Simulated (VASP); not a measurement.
# TaIn15O24 (a cell with a defect) in VASP: a series of runs

TaIn15O24 (a cell with a defect) is run at these levels: PBE; tasks: single point.

Program: VASP 6.6.1. These are calculated values, not measurements. Logs are shortened: lines on timing, memory, paths and dates and some standing lists are left out, and cuts for length are marked.

## (1) The cell of the first run

The cell holds a defect, 40 atoms: a = 8.910 Å, b = 8.910 Å, c = 8.910 Å, α = 109.47°, β = 109.47°, γ = 109.47°.

## (2) Single point, PBE

Input file INCAR:

```
ALGO = Normal
EDIFF = 1E-6
ENCUT = 520
GGA = PE
GGA_COMPAT = F
ISIF = 2
ISMEAR = 0
LASPH = T
LCHARG = F
LREAL = Auto
LWAVE = F
NBANDS = 201
NELM = 120
PREC = Accurate
SIGMA = 0.01
```

Input file KPOINTS:

```
Automatic mesh
0
Gamma
  1 1 1
  0.25 0.25 0.25
```

Input file POSCAR:

```
TaIn15O24
1.0
   -5.1442825100      5.1442825100      5.1442825100
    5.1442825100     -5.1442825100      5.1442825100
    5.1442825100      5.1442825100     -5.1442825100
In Ta O
15 1 24
Direct
    0.2798626084      0.5341983348      0.7485418279
    0.7201373916      0.4658016652      0.2514581721
    0.0000000000      0.5000000000      0.0000000000
    0.0000000000      0.0000000000      0.5000000000
    0.7485418279      0.2798626084      0.5341983348
    0.2514581721      0.7201373916      0.4658016652
    0.7853975149      0.0321132259      0.7507978528
    0.2146024851      0.9678867741      0.2492021472
    0.5341983348      0.7485418279      0.2798626084
    0.7507978528      0.7853975149      0.0321132259
    0.5000000000      0.0000000000      0.0000000000
    0.2492021472      0.2146024851      0.9678867741
    0.4658016652      0.2514581721      0.7201373916
    0.9678867741      0.2492021472      0.2146024851
    0.0321132259      0.7507978528      0.7853975149
    0.5000000000      0.5000000000      0.5000000000
    0.5435723228      0.7544646406      0.5501543285
    0.7544646406      0.5501543285      0.5435723228
    0.5086305735      0.2402609712      0.9690444535
    0.7651334888      0.7201374541      0.2604359747
    0.2455353594      0.4498456715      0.4564276772
    0.2741381925      0.0055612854      0.0443838914
    0.4498456715      0.4564276772      0.2455353594
    0.9556161086      0.7258618075      0.9944387146
    0.7395640253      0.2348665112      0.2798625459
    0.9690444535      0.5086305735      0.2402609712
    0.2402609712      0.9690444535      0.5086305735
    0.0443838914      0.2741381925      0.0055612854
    0.0309555465      0.4913694265      0.7597390288
    0.7258618075      0.9944387146      0.9556161086
    0.2798625459      0.7395640253      0.2348665112
    0.9944387146      0.9556161086      0.7258618075
    0.7201374541      0.2604359747      0.7651334888
    0.2604359747      0.7651334888      0.7201374541
    0.2348665112      0.2798625459      0.7395640253
    0.4913694265      0.7597390288      0.0309555465
    0.0055612854      0.0443838914      0.2741381925
    0.7597390288      0.0309555465      0.4913694265
    0.5501543285      0.5435723228      0.7544646406
    0.4564276772      0.2455353594      0.4498456715
```

Potentials or basis: VASP PAW PBE potentials, release 64 (In_d, Ta_pv, O).

Started as:

```console
> cat potpaw_PBE.64/In_d/POTCAR potpaw_PBE.64/Ta_pv/POTCAR potpaw_PBE.64/O/POTCAR > POTCAR
> mpirun -np 1 vasp_std > vasp.out
```

OUTCAR:

```text
EDIFF = 1E-6
   ENCUT = 520
   GGA = PE
   ISIF = 2
   ISMEAR = 0
   LASPH = T
   LREAL = Auto
   NELM = 120
   PREC = Accurate

 ion  position               nearest neighbor table
   1  0.280  0.534  0.749-  35 2.13  29 2.16  36 2.21  34 2.21  21 2.33  39 2.36  11 3.40  15 3.41
                            16 3.42   6 3.43  13 3.43  10 3.45   3 3.87   9 3.89   5 3.89   4 3.89
   2  0.720  0.466  0.251-  20 2.13  26 2.16  19 2.21  25 2.21  18 2.33  23 2.36  11 3.40  14 3.41
                            16 3.42   9 3.43   5 3.43  12 3.45   3 3.87   6 3.89  13 3.89   4 3.89
   3  0.000  0.500  0.000-  24 2.19  28 2.19  26 2.23  29 2.23  31 2.27  33 2.27  14 3.39  15 3.39
                             5 3.40   6 3.40   7 3.41   8 3.41   1 3.87   2 3.87   9 3.89  13 3.89
   4  0.000  0.000  0.500-  32 2.19  37 2.19  27 2.23  38 2.23  20 2.27  35 2.27   7 3.39   8 3.39
                             9 3.40  13 3.40  12 3.41  10 3.41   5 3.87   6 3.87   1 3.89   2 3.89
   5  0.749  0.280  0.534-  25 2.13  38 2.16  29 2.21  33 2.21  40 2.33  18 2.36   3 3.40   7 3.41
                            16 3.42  13 3.43   2 3.43  15 3.45   4 3.87   1 3.89   9 3.89  11 3.89
   6  0.251  0.720  0.466-  34 2.13  27 2.16  26 2.21  31 2.21  17 2.33  21 2.36   3 3.40   8 3.41
                            16 3.42   9 3.43   1 3.43  14 3.45   4 3.87  13 3.89   2 3.89  11 3.89
   7  0.785  0.032  0.751-  30 2.16  17 2.21  32 2.24  38 2.24  28 2.25  33 2.27   4 3.39  12 3.40
                            14 3.40   5 3.41   3 3.41   9 3.45  10 3.87  15 3.87  11 3.90   6 3.90
   8  0.215  0.968  0.249-  22 2.16  40 2.21  37 2.24  27 2.24  24 2.25  31 2.27   4 3.39  10 3.40
                            15 3.40   6 3.41   3 3.41  13 3.45  12 3.87  14 3.87  11 3.90   5 3.90
   9  0.534  0.749  0.280-  31 2.13  36 2.16  38 2.21  20 2.21  23 2.33  17 2.36   4 3.40  10 3.41
                            16 3.42   6 3.43   2 3.43   7 3.45  11 3.87   5 3.89   1 3.89   3 3.89
  10  0.751  0.785  0.032-  24 2.16  39 2.21  30 2.24  36 2.24  37 2.25  20 2.27  11 3.39  14 3.40
                             8 3.40   9 3.41   4 3.41   1 3.45   7 3.87  15 3.87   3 3.90  13 3.90
  11  0.500  0.000  0.000-  22 2.19  30 2.19  19 2.23  36 2.23  34 2.27  25 2.27  10 3.39  12 3.39
                             1 3.40   2 3.40  14 3.41  15 3.41   9 3.87  13 3.87   5 3.89   6 3.89
  12  0.249  0.215  0.968-  28 2.16  23 2.21  22 2.24  19 2.24  32 2.25  35 2.27  11 3.39  15 3.40
                             7 3.40  13 3.41   4 3.41   2 3.45  14 3.87   8 3.87   3 3.90   9 3.90
  13  0.466  0.251  0.720-  33 2.13  19 2.16  27 2.21  35 2.21  39 2.33  40 2.36   4 3.40  12 3.41
                            16 3.42   5 3.43   1 3.43   8 3.45  11 3.87   2 3.89   6 3.89   3 3.89
  14  0.968  0.249  0.215-  37 2.16  21 2.21  28 2.24  26 2.24  30 2.25  25 2.27   3 3.39  10 3.40
                             7 3.40   2 3.41  11 3.41   6 3.45  12 3.87   8 3.87   4 3.90   1 3.90
  15  0.032  0.751  0.785-  32 2.16  18 2.21  24 2.24  29 2.24  22 2.25  34 2.27   3 3.39  12 3.40
                             8 3.40   1 3.41  11 3.41   5 3.45  10 3.87   7 3.87   4 3.90   2 3.90
  16  0.500  0.500  0.500-  17 2.03  18 2.03  21 2.03  23 2.03  39 2.03  40 2.03   1 3.42   2 3.42
                             5 3.42   6 3.42   9 3.42  13 3.42
  17  0.544  0.754  0.550-  16 2.03   7 2.21   6 2.33   9 2.36
  18  0.754  0.550  0.544-  16 2.03  15 2.21   2 2.33   5 2.36
  19  0.509  0.240  0.969-  13 2.16   2 2.21  11 2.23  12 2.24
  20  0.765  0.720  0.260-   2 2.13   9 2.21   4 2.27  10 2.27
  21  0.246  0.450  0.456-  16 2.03  14 2.21   1 2.33   6 2.36
  22  0.274  0.006  0.044-   8 2.16  11 2.19  12 2.24  15 2.25
[... 231 lines left out ...]
   GGA     = PE    functional components
   LHFCALC =     F    Hartree Fock is set to
   AEXX    =    0.0000 exact exchange contribution
   IVDW    =     0    specifies the selected vdW correction
   LEPSILON=     F    determine dielectric tensor
   LRPA    =     F    only Hartree local field effects (RPA)
 non-spin polarized calculation
 Gauss-broadening in eV      SIGMA  =   0.01
  energy-cutoff  :      520.00
  volume of cell :      544.55
 maximum number of plane-waves:     14672
 NGX is ok and might be reduce to    70
   NGX = 33   NGY = 33   NGZ = 33

 number of electron     349.9999995 magnetization

 Free energy of the ion-electron system (eV)
  ---------------------------------------------------
  ext. energy  EPLUGINS =         0.00000000
  ---------------------------------------------------
  free energy    TOTEN  =      -233.66669283 eV

  energy without entropy =     -233.66669283  energy(sigma->0) =     -233.66669283

 E-fermi :   8.0821     XC(G=0): -10.7973

 val. band max:        7.9852388408   @ k =   0.2500   0.2500   0.2500
 cond. band min:       8.1531334211   @ k =   0.2500   0.2500   0.2500
 fundamental gap:      0.1678945803
 Fermi energy:         8.0821438507

 k-point     1 :       0.2500    0.2500    0.2500
  band No.  band energies     occupation
      1     -28.9945      2.00000
      2     -28.9945      2.00000
      3     -28.7557      2.00000
      4     -12.5830      2.00000
      5     -12.3844      2.00000
      6     -12.3647      2.00000
[... 179 lines left out ...]
    186      10.3713      0.00000
    187      10.4861      0.00000
 [bands above 187 left out]

------------------------ aborting loop because EDIFF is reached ----------------------------------------

  FORCE on cell =-STRESS in cart. coord.  units (eV):
  Direction    XX          YY          ZZ          XY          YZ          ZX
  --------------------------------------------------------------------------------------
  -------------------------------------------------------------------------------------
  Total        7.8728957      7.8728957      7.8728957      1.8343475      1.8343475      1.8343475
  in kB       23.1638453     23.1638453     23.1638453      5.3970665      5.3970665      5.3970665
  external PRESSURE =      23.1638453 kB  Pullay stress =       0.0000000 kB

 VOLUME and BASIS-vectors are now :
 -----------------------------------------------------------------------------
  energy-cutoff  :      520.00
  volume of cell :      544.55
      direct lattice vectors                 reciprocal lattice vectors
    -5.144282510  5.144282510  5.144282510     0.000000000  0.097195284  0.097195284
     5.144282510 -5.144282510  5.144282510     0.097195284  0.000000000  0.097195284
     5.144282510  5.144282510 -5.144282510     0.097195284  0.097195284  0.000000000

 POSITION                                       TOTAL-FORCE (eV/Angst)
 -----------------------------------------------------------------------------------
      5.15909      2.54234      0.33705        -0.031491     -0.009318      0.015657
     -0.01480      2.60195      4.80723         0.031491      0.009318     -0.015657
      2.57214     -2.57214      2.57214        -0.000000      0.000000     -0.000000
      2.57214      2.57214     -2.57214        -0.000000      0.000000     -0.000000
      0.33705      5.15909      2.54234         0.015657     -0.031491     -0.009318
      4.80723     -0.01480      2.60195        -0.015657      0.031491      0.009318
[... 32 lines left out ...]
      3.84732      3.91504      1.74526         0.048639      0.046490     -0.037726
      1.22924      3.39902      1.29696        -0.046490      0.037726     -0.048639
 -----------------------------------------------------------------------------------
    total drift:                                0.000000      0.000000     -0.000000

  FREE ENERGIE OF THE ION-ELECTRON SYSTEM (eV)
  ---------------------------------------------------
  free  energy   TOTEN  =      -233.6666928334 eV

  energy  without entropy=     -233.6666928334  energy(sigma->0) =     -233.66669283
```

OSZICAR:

```text
N       E                     dE             d eps       ncg     rms          rms(c)
DAV:   1     0.631928904113E+04    0.63193E+04   -0.14916E+05   410   0.242E+03
DAV:   2     0.149108024061E+04   -0.48282E+04   -0.46847E+04   402   0.745E+02
DAV:   3    -0.260158318520E+02   -0.15171E+04   -0.14351E+04   418   0.344E+02
DAV:   4    -0.268797175949E+03   -0.24278E+03   -0.23833E+03   540   0.135E+02
DAV:   5    -0.278019945472E+03   -0.92228E+01   -0.90880E+01   524   0.292E+01    0.509E+01
DAV:   6    -0.233603418116E+03    0.44417E+02   -0.21863E+02   604   0.639E+01    0.373E+01
DAV:   7    -0.234042261190E+03   -0.43884E+00   -0.20276E+01   524   0.136E+01    0.121E+01
DAV:   8    -0.233741635313E+03    0.30063E+00   -0.20233E+00   604   0.568E+00    0.652E+00
DAV:   9    -0.233688553354E+03    0.53082E-01   -0.46112E-01   596   0.355E+00    0.366E+00
DAV:  10    -0.233660915253E+03    0.27638E-01   -0.16884E-01   556   0.192E+00    0.718E-01
DAV:  11    -0.233664393947E+03   -0.34787E-02   -0.33576E-02   548   0.920E-01    0.473E-01
DAV:  12    -0.233665374886E+03   -0.98094E-03   -0.31892E-03   612   0.304E-01    0.316E-01
DAV:  13    -0.233666777705E+03   -0.14028E-02   -0.34635E-03   500   0.201E-01    0.101E-01
DAV:  14    -0.233666678468E+03    0.99237E-04   -0.53203E-04   532   0.126E-01    0.432E-02
DAV:  15    -0.233666688339E+03   -0.98703E-05   -0.12581E-04   572   0.391E-02    0.308E-02
DAV:  16    -0.233666691573E+03   -0.32346E-05   -0.21472E-05   548   0.270E-02    0.117E-02
DAV:  17    -0.233666693155E+03   -0.15822E-05   -0.89253E-06   444   0.153E-02    0.456E-03
DAV:  18    -0.233666692833E+03    0.32188E-06   -0.16009E-06   260   0.497E-03
   1 F= -.23366669E+03 E0= -.23366669E+03  d E =-.146583E-23
```

It took 8.4 min on 1 thread of AMD EPYC 7R43 (Zen 3), shared host; peak memory 0.66 GiB.

What came out:

- Free energy: -233.6667 eV
- Pressure: 2.3 GPa
- Largest force: 0.077 eV/Å

Forces in eV/Å, atoms in the order of the input:
```
In  -0.031 -0.009  0.016
In   0.031  0.009 -0.016
In   0.000  0.000  0.000
In   0.000  0.000  0.000
In   0.016 -0.031 -0.009
In  -0.016  0.031  0.009
In  -0.008  0.000 -0.016
In   0.008  0.000  0.016
In  -0.009  0.016 -0.031
In  -0.016 -0.008  0.000
In   0.000  0.000  0.000
In   0.016  0.008  0.000
In   0.009 -0.016  0.031
In   0.000  0.016  0.008
In   0.000 -0.016 -0.008
Ta   0.000  0.000  0.000
O    0.046 -0.038  0.049
O   -0.038  0.049  0.046
O   -0.006  0.008  0.006
O   -0.005 -0.001  0.022
O    0.038 -0.049 -0.046
O    0.004  0.008  0.002
O   -0.049 -0.046  0.038
O   -0.002 -0.004 -0.008
O   -0.022  0.005  0.001
O    0.006 -0.006  0.008
O    0.008  0.006 -0.006
O    0.002  0.004  0.008
O   -0.006  0.006 -0.008
O   -0.004 -0.008 -0.002
O    0.001 -0.022  0.005
O   -0.008 -0.002 -0.004
O   -0.001  0.022 -0.005
O    0.022 -0.005 -0.001
O    0.005  0.001 -0.022
O    0.006 -0.008 -0.006
O    0.008  0.002  0.004
O   -0.008 -0.006  0.006
O    0.049  0.046 -0.038
O   -0.046  0.038 -0.049
```

Caveat: the k points lie up to 0.86 Å⁻¹ apart; spin-orbit coupling is left out, which moves the levels of the heavy elements.

## (3) Single point, PBE

Input file INCAR:

```
SYSTEM = TaIn15O24
PREC = Accurate
ENCUT = 520
EDIFF = 1E-6
ISMEAR = 0
SIGMA = 0.01
LREAL = Auto
LASPH = .TRUE.
NELM = 120
ALGO = Normal
ISIF = 2
LWAVE = .FALSE.
LCHARG = .TRUE.
GGA = PE
LELF = .TRUE.
LVHAR = .TRUE.
NELECT = 348.0
NBANDS = 201
GGA_COMPAT = .FALSE.
```

KPOINTS is that of step 2.

Input file POSCAR:

```
TaIn15O24
1.0
   -5.1442825100      5.1442825100      5.1442825100
    5.1442825100     -5.1442825100      5.1442825100
    5.1442825100      5.1442825100     -5.1442825100
In Ta O
15 1 24
Direct
    0.2799261710      0.5343295510      0.7492085976
    0.7200738290      0.4656704490      0.2507914024
    0.0000000000      0.5000000000      0.0000000000
    0.0000000000      0.0000000000      0.5000000000
    0.7492085976      0.2799261710      0.5343295510
    0.2507914024      0.7200738290      0.4656704490
    0.7854406774      0.0328393298      0.7510899259
    0.2145593226      0.9671606702      0.2489100741
    0.5343295510      0.7492085976      0.2799261710
    0.7510899259      0.7854406774      0.0328393298
    0.5000000000      0.0000000000      0.0000000000
    0.2489100741      0.2145593226      0.9671606702
    0.4656704490      0.2507914024      0.7200738290
    0.9671606702      0.2489100741      0.2145593226
    0.0328393298      0.7510899259      0.7854406774
    0.5000000000      0.5000000000      0.5000000000
    0.5453803806      0.7550353782      0.5521355025
    0.7550353782      0.5521355025      0.5453803806
    0.5067465851      0.2403464779      0.9695754825
    0.7652810093      0.7209440505      0.2634299181
    0.2449646218      0.4478644975      0.4546196194
    0.2721988958      0.0027630103      0.0424675238
    0.4478644975      0.4546196194      0.2449646218
    0.9575324762      0.7278011042      0.9972369897
    0.7365700819      0.2347189907      0.2790559495
    0.9695754825      0.5067465851      0.2403464779
    0.2403464779      0.9695754825      0.5067465851
    0.0424675238      0.2721988958      0.0027630103
    0.0304245175      0.4932534149      0.7596535221
    0.7278011042      0.9972369897      0.9575324762
    0.2790559495      0.7365700819      0.2347189907
    0.9972369897      0.9575324762      0.7278011042
    0.7209440505      0.2634299181      0.7652810093
    0.2634299181      0.7652810093      0.7209440505
    0.2347189907      0.2790559495      0.7365700819
    0.4932534149      0.7596535221      0.0304245175
    0.0027630103      0.0424675238      0.2721988958
    0.7596535221      0.0304245175      0.4932534149
    0.5521355025      0.5453803806      0.7550353782
    0.4546196194      0.2449646218      0.4478644975
```

Potentials or basis: VASP PAW PBE potentials, release 64 (In_d, Ta_pv, O).

Started as:

```console
> cat potpaw_PBE.64/In_d/POTCAR potpaw_PBE.64/Ta_pv/POTCAR potpaw_PBE.64/O/POTCAR > POTCAR
> mpirun -np 1 vasp_std > vasp.out
```

Wall time 9.2 min (1 thread of AMD EPYC 7R43 (Zen 3), shared host); peak memory 0.67 GiB.

The run converged. Its results:

| Property | Result |
| --- | --- |
| Free energy | -249.5749 eV |
| Largest force | 0.057 eV/Å |

Forces on the atoms (eV/Å):
```
In  -0.026  0.002  0.012
In   0.026 -0.002 -0.012
In   0.000  0.000  0.000
In   0.000  0.000  0.000
In   0.012 -0.026  0.002
In  -0.012  0.026 -0.002
In   0.001  0.002 -0.009
In  -0.001 -0.002  0.009
In   0.002  0.012 -0.026
In  -0.009  0.001  0.002
In   0.000  0.000  0.000
In   0.009 -0.001 -0.002
In  -0.002 -0.012  0.026
In  -0.002  0.009 -0.001
In   0.002 -0.009  0.001
Ta   0.000  0.000  0.000
O    0.034 -0.035  0.029
O   -0.035  0.029  0.034
O    0.004  0.007  0.006
O   -0.002  0.005 -0.001
O    0.035 -0.029 -0.034
O    0.010  0.013  0.005
O   -0.029 -0.034  0.035
O   -0.005 -0.010 -0.013
O    0.001  0.002 -0.005
O    0.006  0.004  0.007
O    0.007  0.006  0.004
O    0.005  0.010  0.013
O   -0.006 -0.004 -0.007
O   -0.010 -0.013 -0.005
O   -0.005  0.001  0.002
O   -0.013 -0.005 -0.010
O    0.005 -0.001 -0.002
O   -0.001 -0.002  0.005
O    0.002 -0.005  0.001
O   -0.004 -0.007 -0.006
O    0.013  0.005  0.010
O   -0.007 -0.006 -0.004
O    0.029  0.034 -0.035
O   -0.034  0.035 -0.029
```

Levels at points of the mesh, in eV from the Fermi level:
| k point | band 171 | band 172 | band 173 | band 174 | band 175 | band 176 | band 177 | band 178 |
| --- | --- | --- | --- | --- | --- | --- | --- | --- |
| (0.25, 0.25, 0.25) | -0.15 | -0.12 | -0.12 | -0.11 | 3.18 | 3.43 | 3.43 | 3.82 |

Caveat: the k points lie up to 0.86 Å⁻¹ apart; the cell carries a net charge on a neutralising background, which shifts energy and pressure; the cell is charged against a uniform background, so pressure and absolute levels hang on convention; spin-orbit coupling is left out, which moves the levels of the heavy elements.

[end of part 1 of 2]
